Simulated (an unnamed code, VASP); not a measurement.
**SiO2: VASP beside the unnamed code**

Aim: how closely do two programs agree when they are given the same cell, functional and k mesh? The cell is taken from a series of runs on this material, whose earlier steps may have relaxed, scaled, displaced or heated it; both programs get it as it stands.

Method: plane waves, with VASP 6.6.1 beside it; PBE0, in the unnamed code.

**1. Starting point**

It takes space group P6_422 (No. 181, hexagonal). The conventional cell has a = 5.061 Å, b = 5.061 Å, c = 5.541 Å, α = 90.00°, β = 90.00°, γ = 120.00°. Nearest to Si lie 4 O at 1.61 Å. Nearest to O lie 2 Si at 1.61 Å. Farther neighbours and most contacts between anions are not listed.

As a file:

```cif
data_structure
_symmetry_space_group_name_H-M 'P6_422'
_symmetry_Int_Tables_number 181
_cell_length_a 5.0605
_cell_length_b 5.0605
_cell_length_c 5.5414
_cell_angle_alpha 90.000
_cell_angle_beta 90.000
_cell_angle_gamma 120.000
_cell_volume 122.90
loop_
_atom_site_label
_atom_site_type_symbol
_atom_site_symmetry_multiplicity
_atom_site_Wyckoff_symbol
_atom_site_fract_x
_atom_site_fract_y
_atom_site_fract_z
_atom_site_occupancy
Si1 Si 3 c 0.00000 0.50000 0.33333 1
O1 O 6 j 0.58279 0.79139 0.83333 1
```

**2. The unnamed code: G0W0 gap, PBE0**

The unnamed code runs on its PAW soft_1 files.

Quasiparticle shifts depend on high empty states and on the cores, so they are the hardest test of two PAW sets.

The input, input.yaml:

```yaml
crystal:
  lattice:
    - [5.0605222284, 0.0, 0.0]
    - [-2.5302611142, 4.3825408062, 0.0]
    - [0.0, 0.0, 5.54135331]
  atoms:
    - { symbol: Si, position: [0.0, 0.5, 0.33333333] }
    - { symbol: Si, position: [0.5, 0.5, 0.66666667] }
    - { symbol: Si, position: [0.5, 0.0, 0.0] }
    - { symbol: O, position: [0.58278926, 0.79139463, 0.83333333] }
    - { symbol: O, position: [0.79139463, 0.58278926, 0.5] }
    - { symbol: O, position: [0.79139463, 0.20860537, 0.16666667] }
    - { symbol: O, position: [0.41721074, 0.20860537, 0.83333333] }
    - { symbol: O, position: [0.20860537, 0.41721074, 0.5] }
    - { symbol: O, position: [0.20860537, 0.79139463, 0.16666667] }
kpoints:
  mp_grid: { grid: [6, 6, 2] }
hamiltonian:
  xc: pbe0
  pseudopotentials: { kind: paw, paw: { folder: soft_1 } }
scf:
  occupations: { method: fixed }
gw:
  n_empty_bands: 279
  ecut_chi: 100
  qp_bands: [v3, c3]
  qp_kpoints: band_edges
  screening: { model: contour_deformation }
```

Command:

```console
> dft run input.yaml --threads 2 --pin off --max-ram 92160MiB --backend cuda --events-out ev --progress --plain --runs-dir out --devices 1 --max-vram 13GiB
```

Numbers of over 12 decimals in the logs are rounded to 6 here.

Log:

```text
GPUs: using 1 of 1 available (devices: 1).
Engine: dft, x86_64-unknown-linux-gnu
Pseudopotentials: kind: paw
Pseudopotential: Si, paw, valence charge 4, recommended cutoff 420 eV (normal), soft_1/Si.paw
Pseudopotential: O, paw, valence charge 6, recommended cutoff 420 eV (normal), soft_1/O.paw
Functional definition: PBE0
  parameter a = 0.25
  parameter kappa = 0.804
  parameter beta = 0.066725
  exchange = (1 - a)*pbe_x(kappa = kappa, mu = beta*pi^2/3) + a*exact_x
  correlation = pbe_c(beta = beta)
davidson cushion auto → on  (no smearing: the cushion is to keep the highest requested band from converging to the state above it; pin scf.eigensolver.cushion to override)
device memory: the entry about to start is reckoned to put 1.3 GiB on a device that reports 47.8 GiB free (of which the cap on the GPU budget leaves the run 13.0 GiB)
GPU FFT provider: cuFFT
GPU libraries: cuBLAS 13.8.2, cuFFT 12.4.0, cuSOLVER 12.3.4
Crystal: 9 atoms, lattice volume = 122.896 Å³
Basis set: ecut = 420 eV, 2449 PW (Γ)
Bands: 33, of which v1, the nominal top of the filled ones, is band 24 counted from 1 (23 counted from 0)
Symmetry: 12 space group operations
Space group: P6422 (ITA 181), of the structure as read, at distance tolerance 5.0e-5 Å
k-points: 14 of 72
Non-local potential: Si, projectors of the file, l = 0: 2, l = 1: 2, l = 2: 1
Non-local potential: O, projectors of the file, l = 0: 2, l = 1: 2, l = 2: 1
PAW form: soft (Blöchl's): semilocal exchange-correlation on the pseudo side does not see the compensation charge
PAW frozen core: Si, regenerated for the run's functional, and the local potential with it (the file was generated under x = pbe(κ = 0.804, μ = 0.219515), c = pbe(β = 0.066725))
PAW frozen core: O, regenerated for the run's functional, and the local potential with it (the file was generated under x = pbe(κ = 0.804, μ = 0.219515), c = pbe(β = 0.066725))
PAW one-centre angular grid: Si, 110 points (default); XC on 64 Gauss nodes
PAW one-centre angular grid: O, 110 points (default); XC on 64 Gauss nodes
Initial density: superposition of atomic densities (chi_scale 0.1, normalization cell, long waves kept (reshape's long-wave potential 0.02 eV rms))
Initial wavefunctions: pseudopotential atomic-orbital guess
GPU buffer pool allocated for 51840 grid points (all kernels)
GPU transforms: local potential and band sums: pruned to the plane-wave sphere, on 36×36×40
Functional: x = pbe(κ = 0.804, μ = 0.219515), c = pbe(β = 0.066725), warm-up for x = 0.75 pbe(κ = 0.804, μ = 0.219515) + 0.25 exact, c = pbe(β = 0.066725)
SCF iter   1: F=—  HF=-5327.491377 eV  |F-HF|=—  |Δ(HF+E_count)|=         —  Δρ=1.32e-1  dr2=1.93e1  ethr=1.00e-1  ⟨swp⟩=5.1  Hψ=1710  notcnv=0
preconditioner: auto → none  [insulator: Δε(μ)=7.305 eV  Ē_g=18.181 eV  n_scr=22 (ndim 8)  ℏωp=23.2 eV  f_vac=0.010]
SCF iter   2: F=—  HF=-5322.723122 eV  |F-HF|=—  |Δ(HF+E_count)|=    4.77e0  Δρ=6.71e-2  dr2=2.34e0  ethr=4.02e-2  ⟨swp⟩=3.4  Hψ=1346  notcnv=0  defer=2
iter 3 solved again at ethr=4.78e-4 eV; its pass at ethr=4.88e-3 eV (dr2=2.29e-1 eV) is discarded
SCF iter   3: F=—  HF=-5322.154347 eV  |F-HF|=—  |Δ(HF+E_count)|=   5.69e-1  Δρ=2.11e-2  dr2=2.32e-1  ethr=4.78e-4  ⟨swp⟩=4.3  Hψ=2330  notcnv=0  defer=5
SCF iter   4: F=—  HF=-5322.184034 eV  |F-HF|=—  |Δ(HF+E_count)|=   2.97e-2  Δρ=2.51e-3  dr2=4.72e-3  ethr=4.78e-4  ⟨swp⟩=3.3  Hψ=1130  notcnv=0
SCF iter   5: F=-5322.183223 eV  HF=-5322.183600 eV  |F-HF|=3.77e-4  |Δ(HF+E_count)|=   4.34e-4  Δρ=7.99e-4  dr2=7.47e-4  ethr=9.83e-6  ⟨swp⟩=4.9  Hψ=1458  notcnv=0  defer=3
SCF 1 stopped early in 5 iterations: F = -5322.183223 eV  dr2 = 7.47e-4
  greatest PAW one-centre occupation: 0.860 electrons in one spin orbital (limit 2), on the O atom at site 8 (counted from 0), in its partial waves of l = 0
device memory: the entry about to start is reckoned to put 1.7 GiB on a device that reports 42.3 GiB free (of which the cap on the GPU budget leaves the run 13.0 GiB)
GPU FFT provider: cuFFT
GPU libraries: cuBLAS 13.8.2, cuFFT 12.4.0, cuSOLVER 12.3.4
Initial density: handed on by an earlier stage of this run
Initial wavefunctions: those handed on with the density
GPU buffer pool allocated for 51840 grid points (all kernels)
GPU transforms: local potential and band sums: pruned to the plane-wave sphere, on 36×36×40
Functional: x = 0.75 pbe(κ = 0.804, μ = 0.219515) + 0.25 exact, c = pbe(β = 0.066725)
[...]
k-point 1: bands = [... 20 lower, -1.0916, -0.2173, 0.0914, 0.0914, 10.2695, 10.2695, 11.2777, 12.7203, ... 2 higher]
  k-point 2: bands = [... 20 lower, -1.0176, -0.3394, -0.3091, -0.1817, 8.7681, 11.7552, 11.9225, 12.1477, ... 2 higher]
  k-point 13: bands = [... 20 lower, -0.8450, -0.8370, -0.6085, -0.6085, 11.6676, 12.2164, 12.2164, 12.4728, ... 2 higher]
  guard bands above this table: 3 of the run's 33 bands. The solve was not asked for them (output.publish_guard_bands: true or output.eigenvalues: true publishes all)
--- G₀W₀: contour deformation, 5 samples at zero and on the imaginary axis and 1 off it, 72 q-points, 279 empty bands' worth ---
  eigenvalues of the whole cell's RPA ε∞ on this k-mesh (on a slab, of 1 + 4πα/V) = 1.9831, 1.9831, 1.9945; static W/v taken at q = 0 is 0.501374
  bands read: the sum over 303 bands ends inside a degenerate multiplet in 1 slot, whose members it reads at an even weight; the widest, k=0: bands 303 to 304 (counted from 1) at 1/2 each
  gw.qp_kpoints: band_edges: 14 of 14 stored k-points solved, in 1 pass; an edge of the gap read off the rows below is read off those points alone
    ik  band        ε_KS         Σx   Σc(E_QP)       V_xc       Z   E_QP_lin       E_QP  E_QP is
     0    22     -0.3749   -26.1719     3.5969   -21.9600  0.8452    -0.9917    -0.9898  root
     0    23     -0.3749   -26.1719     3.5969   -21.9600  0.8452    -0.9917    -0.9898  root
     0    24     -0.0979   -26.7651     3.6307   -22.5892  0.8450    -0.6446    -0.6431  root
     0    25      8.3731    -6.2484    -2.8840    -9.7331  0.8992     8.9750     8.9738  root
     0    26     11.8046    -6.3672    -3.1532   -10.4521  0.8886    12.7396    12.7363  root
     0    27     11.8046    -6.3672    -3.1532   -10.4521  0.8886    12.7396    12.7363  root
     1    22     -0.2173   -26.8283     3.6684   -22.5929  0.8441    -0.7859    -0.7843  root
     1    23      0.0914   -26.9172     3.6476   -22.7368  0.8449    -0.4428    -0.4414  root
     1    24      0.0914   -26.9172     3.6476   -22.7368  0.8449    -0.4428    -0.4414  root
     1    25     10.2695    -6.9252    -2.8901   -10.5860  0.8923    11.0422    11.0401  root
     1    26     10.2695    -6.9252    -2.8901   -10.5860  0.8923    11.0422    11.0401  root
     1    27     11.2777    -4.7732    -3.2335    -8.7884  0.8958    12.0616    12.0593  root
     2    22     -0.3394   -26.4505     3.6226   -22.2386  0.8449    -0.9305    -0.9287  root
     2    23     -0.3091   -26.4081     3.6290   -22.1811  0.8448    -0.9089    -0.9071  root
     2    24     -0.1817   -26.5597     3.6252   -22.3614  0.8449    -0.7565    -0.7548  root
     2    25      8.7681    -6.4288    -2.8754    -9.9412  0.8976     9.4064     9.4051  root
     2    26     11.7552    -6.3010    -3.3200   -10.5874  0.8892    12.7251    12.7215  root
     2    27     11.9225    -6.2186    -3.3030   -10.4782  0.8889    12.8827    12.8792  root
     3    22     -0.3207   -26.6967     3.6603   -22.4534  0.8441    -0.9055    -0.9038  root
     3    23     -0.0399   -26.8068     3.6442   -22.6140  0.8447    -0.5900    -0.5884  root
     3    24      0.0074   -26.8266     3.6463   -22.6347  0.8448    -0.5397    -0.5382  root
     3    25     10.5074    -7.1582    -2.9449   -10.9210  0.8908    11.3277    11.3253  root
     3    26     10.5328    -6.8525    -2.9157   -10.5450  0.8919    11.3118    11.3097  root
     3    27     11.5727    -4.8246    -3.2488    -8.8698  0.8948    12.3714    12.3691  root
[...]
12    26     11.2945    -6.5324    -2.9787   -10.3207  0.8902    12.1066    12.1042  root
    12    27     11.8952    -7.3299    -3.0156   -11.2913  0.8859    12.8444    12.8409  root
    13    22     -0.8370   -26.1453     3.6763   -21.8078  0.8429    -1.5006    -1.4982  root
    13    23     -0.6085   -26.3074     3.6522   -22.0297  0.8438    -1.2360    -1.2339  root
    13    24     -0.6085   -26.3074     3.6522   -22.0297  0.8438    -1.2360    -1.2339  root
    13    25     11.6676   -10.5023    -3.7210   -15.6530  0.8771    13.1057    13.0973  root
    13    26     12.2164    -4.9534    -2.9389    -8.5393  0.8946    12.8650    12.8634  root
    13    27     12.2164    -4.9534    -2.9389    -8.5393  0.8946    12.8650    12.8634  root
```

Run time: 72 s. Hardware: 1 × NVIDIA H100 80GB HBM3 (shared by up to 6 runs) with 2 threads of AMD EPYC 7R13 (Zen 3), shared host; peak memory 1.9 GiB.

(Part 1 of 2 ends here.)

[Lines on the potential files, build, host, timing and source positions are cut from VASP's logs without a mark.]

[Logs are printed without paths, hosts, clocks, repeated set-up lines and the standing remarks that a program may print on its own settings, such as how far it seeks lower states.]

[Hosts, paths, dates, database ids (printed as entryN), source tags and the programs' standing remarks are cut or masked in the printed files.]

[VASP runs that did not converge can be left out without a line of their own.]
